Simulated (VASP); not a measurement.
# PIr2 (Fm-3m) in VASP: further runs

The runs below take PIr2 through single point, with r2SCAN.

Everything below comes from runs of VASP 6.6.1. Logs are shortened: lines on timing, memory, paths and dates and some standing lists are left out, and cuts for length are marked.

### Step 1. The cell of the first run

The structure is cubic, space group Fm-3m (No. 225). Conventional cell: a = 5.316 Å, b = 5.316 Å, c = 5.316 Å, α = 90.00°, β = 90.00°, γ = 90.00°. P (site symmetry m-3m) has 8 Ir at 2.30 Å within 3.0 Å. Within 3.0 Å of Ir (site symmetry -43m) lie 4 P at 2.30 Å and 6 Ir at 2.66 Å.

### Step 2. Single point, r2SCAN (12.52 Å³/atom)

Contents of POSCAR:

```
PIr2
1.0
    0.0000000000      2.6581329081      2.6581329081
    2.6581329081      0.0000000000      2.6581329081
    2.6581329081      2.6581329081      0.0000000000
P Ir
1 2
Direct
    0.0000000000      0.0000000000      0.0000000000
    0.2500000000      0.2500000000      0.2500000000
    0.7500000000      0.7500000000      0.7500000000
```

Contents of INCAR.step1:

```
PREC     = Accurate       # precision mode
ENCUT    = 520            # plane-wave cutoff, eV
ISMEAR   = 0              # smearing method
SIGMA    = 0.1            # smearing width, eV
LREAL    = False          # projectors in reciprocal space
LASPH    = True           # aspherical terms in the spheres
NELM     = 80             # most SCF steps
NBANDS   = 18             # bands
GGA      = PE             # functional
ALGO     = Normal         # electronic algorithm
EDIFF    = 1E-4           # SCF threshold, eV
LWAVE    = True           # write WAVECAR
LCHARG   = False          # write CHGCAR
```

Contents of INCAR.step2:

```
PREC     = Accurate       # precision mode
ENCUT    = 520            # plane-wave cutoff, eV
EDIFF    = 1E-6           # SCF threshold, eV
ISMEAR   = 0              # smearing method
SIGMA    = 0.1            # smearing width, eV
LREAL    = False          # projectors in reciprocal space
LASPH    = True           # aspherical terms in the spheres
NELM     = 80             # most SCF steps
ALGO     = Normal         # electronic algorithm
ISIF     = 2              # what is computed and relaxed
LWAVE    = False          # write WAVECAR
LCHARG   = False          # write CHGCAR
METAGGA  = R2SCAN         # meta-GGA
LMIXTAU  = True         
NBANDS   = 18             # bands
ISTART   = 1
```

Contents of KPOINTS:

```
regular mesh
0
Gamma
  14 14 14
```

Potentials or basis: VASP PAW PBE potentials, release 64 (P, Ir).

Started as:

```bash
$ cat potpaw_PBE.64/P/POTCAR potpaw_PBE.64/Ir/POTCAR > POTCAR
$ cp INCAR.step1 INCAR
$ mpirun -np 1 vasp_std > vasp.out
$ cp INCAR.step2 INCAR
$ mpirun -np 1 vasp_std > vasp.out
```

OUTCAR:

```text
PREC = Accurate
   ENCUT = 520
   EDIFF = 1E-6
   ISMEAR = 0
   LREAL = False
   LASPH = True
   NELM = 80
   ISIF = 2
   METAGGA = R2SCAN
   ISTART = 1

 ion  position               nearest neighbor table
   1  0.000  0.000  0.000-   3 2.30   3 2.30   3 2.30   2 2.30   3 2.30   2 2.30   2 2.30   2 2.30

   2  0.250  0.250  0.250-   1 2.30   1 2.30   1 2.30   1 2.30   3 2.66   3 2.66   3 2.66   3 2.66
                             3 2.66   3 2.66
   3  0.750  0.750  0.750-   1 2.30   1 2.30   1 2.30   1 2.30   2 2.66   2 2.66   2 2.66   2 2.66
                             2 2.66   2 2.66

  LATTYP: Found a face centered cubic cell.
 ALAT       =     5.3162658162

  Lattice vectors:

 A1 = (   0.0000000000,   2.6581329081,   2.6581329081)
 A2 = (   2.6581329081,   0.0000000000,   2.6581329081)
 A3 = (   2.6581329081,   2.6581329081,   0.0000000000)

Analysis of symmetry for initial positions (statically):
=====================================================================
 Subroutine PRICEL returns:
 Original cell was already a primitive cell.

 Routine SETGRP: Setting up the symmetry group for a
 face centered cubic supercell.

 Subroutine GETGRP returns: Found 48 space group operations
 (whereof 48 operations were pure point group operations)
 out of a pool of 48 trial point group operations.

The static configuration has the point symmetry O_h .

Analysis of symmetry for dynamics (positions and initial velocities):
=====================================================================
 Subroutine PRICEL returns:
 Original cell was already a primitive cell.

 Routine SETGRP: Setting up the symmetry group for a
 face centered cubic supercell.

 Subroutine GETGRP returns: Found 48 space group operations
 (whereof 48 operations were pure point group operations)
 out of a pool of 48 trial point group operations.

The dynamic configuration has the point symmetry O_h .

 Subroutine INISYM returns: Found 48 space group operations
 (whereof 48 operations are pure point group operations),
 and found     1 'primitive' translations

----------------------------------------------------------------------------------------

                                     Primitive cell

  volume of cell :      37.5630

[... 81 lines left out ...]
   PREC   = accura    normal or accurate (medium, high low for compatibility)
   ISTART =      1    job   : 0-new  1-cont  2-samecut
   ICHARG =      0    charge: 1-file 2-atom 10-const
   ISPIN  =      1    spin polarized calculation?
   LNONCOLLINEAR =      F non collinear calculations
   LSORBIT =      F    spin-orbit coupling
   LASPH  =      T    aspherical Exc in radial PAW
   ENCUT  =  520.0 eV  38.22 Ry    6.18 a.u.   6.99  6.99  6.99*2*pi/ulx,y,z
   NELM   =     80;   NELMIN=  2; NELMDL=  0     # of ELM steps
   EDIFF  = 0.1E-05   stopping-criterion for ELM
   LREAL  =      F    real-space projection
   EDIFFG = 0.1E-04   stopping-criterion for IOM
   NSW    =      0    number of steps for IOM
   IBRION =     -1    ionic relax: 0-MD 1-quasi-New 2-CG
   NFREE  =      0    steps in history (QN), initial steepest desc. (CG)
   ISIF   =      2    stress and relaxation
   ISYM   =      2    0-nonsym 1-usesym 2-fastsym
   POTIM  = 0.5000    time-step for ionic-motion
   TEBEG  =    0.0;   TEEND  =   0.0 temperature during run
   PSTRESS=    0.0 pullay stress
   NELECT =      23.0000    total number of electrons
   NUPDOWN=      -1.0000    fix difference up-down
   EMIN   =  10.00;   EMAX   =-10.00  energy-range for DOS
   EFERMI =   0.00;   METHOD = LEGACY
   ISMEAR =     0;   SIGMA  =   0.10  broadening in eV -4-tet -1-fermi 0-gaus
   EFERMI_NEDOS =   21; number of points for ismear=-14 and -15
   IALGO  =     38    algorithm
   IMIX   =      4    mixing-type and parameters
     AMIX     =   0.40;   BMIX     =  1.00
     AMIX_MAG =   1.60;   BMIX_MAG =  1.00
  volume/ion in A,a.u.               =      12.52        84.50
  Fermi-wavevector in a.u.,A,eV,Ry     =   1.390158  2.627017 26.293784  1.932539
  Thomas-Fermi vector in A             =   2.514120
   LORBIT       =      0    0 simple, 1 ext, 2 COOP (PROOUT), +10 PAW based schemes
   METAGGA = R2SCAN    functional components
   LHFCALC =     F    Hartree Fock is set to
   AEXX    =    0.0000 exact exchange contribution
   IVDW    =     0    specifies the selected vdW correction
   LEPSILON=     F    determine dielectric tensor
   LRPA    =     F    only Hartree local field effects (RPA)
 non-spin polarized calculation
 Gauss-broadening in eV      SIGMA  =   0.10
  energy-cutoff  :      520.00
  volume of cell :       37.56
 maximum number of plane-waves:      1026
   NGX = 13   NGY = 13   NGZ = 13

 number of electron      23.0000002 magnetization

 Free energy of the ion-electron system (eV)
  ---------------------------------------------------
  ext. energy  EPLUGINS =         0.00000000
  ---------------------------------------------------
  free energy    TOTEN  =      -114.31410886 eV

  energy without entropy =     -114.31170129  energy(sigma->0) =     -114.31290507

 E-fermi :  11.8486     XC(G=0): -14.7925

 val. band max:       11.8235710142   @ k =   0.5000   0.3571   0.1429
 cond. band min:      11.9199656095   @ k =  -0.1429   0.0714   0.0000
 fundamental gap:      0.0963945953
 Fermi energy:        11.8486063752

 k-point     1 :       0.0000    0.0000    0.0000
  band No.  band energies     occupation
      1      -4.5524      2.00000
      2       2.5523      2.00000
      3       2.5523      2.00000
      4       2.5523      2.00000
      5       4.4740      2.00000
      6       4.4740      2.00000
[... 481 lines left out ...]
      5       5.1286      2.00000
      6       5.6451      2.00000
[... 10 lines left out ...]
     17      20.3231      0.00000
     18      20.4283      0.00000

 [... further k-points ...]
[... 5 lines left out ...]
  --------------------------------------------------------------------------------------
  -------------------------------------------------------------------------------------
  Total       13.0563420     13.0563420     13.0563420     -0.0000000     -0.0000000     -0.0000000
  in kB      556.8933437    556.8933437    556.8933437     -0.0000000     -0.0000000     -0.0000000
  external PRESSURE =     556.8933437 kB  Pullay stress =       0.0000000 kB

 VOLUME and BASIS-vectors are now :
 -----------------------------------------------------------------------------
  energy-cutoff  :      520.00
  volume of cell :       37.56
      direct lattice vectors                 reciprocal lattice vectors
     0.000000000  2.658132908  2.658132908    -0.188101956  0.188101956  0.188101956
     2.658132908  0.000000000  2.658132908     0.188101956 -0.188101956  0.188101956
     2.658132908  2.658132908  0.000000000     0.188101956  0.188101956 -0.188101956

 POSITION                                       TOTAL-FORCE (eV/Angst)
 -----------------------------------------------------------------------------------
      0.00000      0.00000      0.00000         0.000000     -0.000000      0.000000
      1.32907      1.32907      1.32907         0.000000      0.000000      0.000000
      3.98720      3.98720      3.98720        -0.000000     -0.000000     -0.000000
 -----------------------------------------------------------------------------------
    total drift:                                0.000000      0.000000     -0.000000

  FREE ENERGIE OF THE ION-ELECTRON SYSTEM (eV)
  ---------------------------------------------------
  free  energy   TOTEN  =      -114.3141088555 eV

  energy  without entropy=     -114.3117012897  energy(sigma->0) =     -114.31290507
```

OSZICAR.step1:

```text
N       E                     dE             d eps       ncg     rms          rms(c)
DAV:   1     0.201219691217E+03    0.20122E+03   -0.10449E+04  3744   0.121E+03
DAV:   2    -0.146562294351E+02   -0.21588E+03   -0.20449E+03  3746   0.352E+02
DAV:   3    -0.242540940922E+02   -0.95979E+01   -0.94233E+01  4752   0.808E+01
DAV:   4    -0.244478419880E+02   -0.19375E+00   -0.19316E+00  4684   0.108E+01
DAV:   5    -0.244514224634E+02   -0.35805E-02   -0.35794E-02  4728   0.144E+00    0.340E+01
DAV:   6    -0.234333686128E+02    0.10181E+01   -0.21599E+00  5216   0.169E+01    0.142E+01
DAV:   7    -0.233199274486E+02    0.11344E+00   -0.12654E-01  4158   0.252E+00    0.582E+00
DAV:   8    -0.232926620895E+02    0.27265E-01   -0.20900E-02  4558   0.929E-01    0.769E-01
DAV:   9    -0.232923613292E+02    0.30076E-03   -0.13231E-03  4664   0.342E-01    0.360E-01
DAV:  10    -0.232923661637E+02   -0.48345E-05   -0.14652E-04  2924   0.113E-01
   1 F= -.23292366E+02 E0= -.23290977E+02  d E =-.277888E-02
```

It took 2.3 min on 1 thread of AMD EPYC 9R45 (Zen 5), shared host; peak memory 0.19 GiB.

What came out:

```
Free energy            : -114.3141 eV
Pressure               : 55.7 GPa
Band gap on the k mesh : zero (an odd number of electrons rules out a gap without spin polarisation)
```

Levels at points of the mesh, in eV from the Fermi level:
```tsv
k point	band 9	band 10	band 11	band 12	band 13	band 14	band 15	band 16
(0.00, 0.00, 0.00)	-0.74	1.12	2.17	2.17	5.32	5.32	5.32	5.58
(0.50, 0.00, 0.00)	-3.59	-3.24	-3.24	-3.10	5.25	5.44	5.44	9.20
(0.50, 0.50, 0.00)	-3.17	-1.18	-1.18	-0.11	1.98	2.30	6.71	8.14
```

Caveat: the cell stands under pressure; the PAW data sets were made with another functional, which shifts forces and pressure a little; spin-orbit coupling is left out, which moves the levels of the heavy elements.

### Step 3. Single point, r2SCAN (12.95 Å³/atom)

This run uses another cell than the first one, of 12.95 Å³/atom.

Contents of POSCAR:

```
PIr2
1.0
    0.0000000000      2.6880020700      2.6880020700
    2.6880020700      0.0000000000      2.6880020700
    2.6880020700      2.6880020700      0.0000000000
P Ir
1 2
Direct
    0.0000000000      0.0000000000      0.0000000000
    0.2500000000      0.2500000000      0.2500000000
    0.7500000000      0.7500000000      0.7500000000
```

Contents of INCAR.step1:

```
SYSTEM = PIr2
PREC = Accurate
ENCUT = 520
ISMEAR = 0
SIGMA = 0.1
LREAL = .FALSE.
LASPH = .TRUE.
NELM = 60
NBANDS = 18
GGA = PE
ALGO = Normal
EDIFF = 1E-4
LWAVE = .TRUE.
LCHARG = .FALSE.
```

Contents of INCAR.step2:

```
SYSTEM = PIr2
PREC = Accurate
ENCUT = 520
EDIFF = 1E-7
ISMEAR = 0
SIGMA = 0.1
LREAL = .FALSE.
LASPH = .TRUE.
NELM = 60
ALGO = Normal
ISIF = 2
LWAVE = .FALSE.
LCHARG = .FALSE.
METAGGA = R2SCAN
LMIXTAU = .TRUE.
NBANDS = 18
ISTART = 1
```

Contents of KPOINTS:

```
regular mesh
0
G
  14 14 14
  0 0 0
```

Potentials or basis: VASP PAW PBE potentials, release 64 (P, Ir).

Started as:

```bash
$ cat potpaw_PBE.64/P/POTCAR potpaw_PBE.64/Ir/POTCAR > POTCAR
$ cp INCAR.step1 INCAR
$ mpirun -np 1 vasp_std > vasp.out
$ cp INCAR.step2 INCAR
$ mpirun -np 1 vasp_std > vasp.out
```

It took 3 min on 1 thread of AMD EPYC 9R45 (Zen 5), shared host; peak memory 0.18 GiB.

Results (log left out):

- Free energy: -114.6886 eV
- Pressure: 38.4 GPa
- Band gap on the k mesh: zero (an odd number of electrons rules out a gap without spin polarisation)

Levels at points of the mesh, in eV from the Fermi level:
```tsv
k point	band 8	band 9	band 10	band 11	band 12	band 13	band 14	band 15	band 16	band 17
(0.00, 0.00, 0.00)	-0.72	-0.72	1.06	2.04	2.04	5.14	5.14	5.14	5.47	5.47
(0.50, 0.00, 0.00)	-3.41	-3.41	-3.08	-3.08	-2.96	4.92	5.20	5.20	9.02	9.02
(0.50, 0.50, 0.00)	-3.01	-3.01	-1.10	-1.10	-0.13	1.86	2.17	6.44	7.80	8.71
```

Caveat: the cell stands under pressure; the PAW data sets were made with another functional, which shifts forces and pressure a little; spin-orbit coupling is left out, which moves the levels of the heavy elements.

The gap in the log of VASP goes by the Fermi energy; the results here count the filled bands.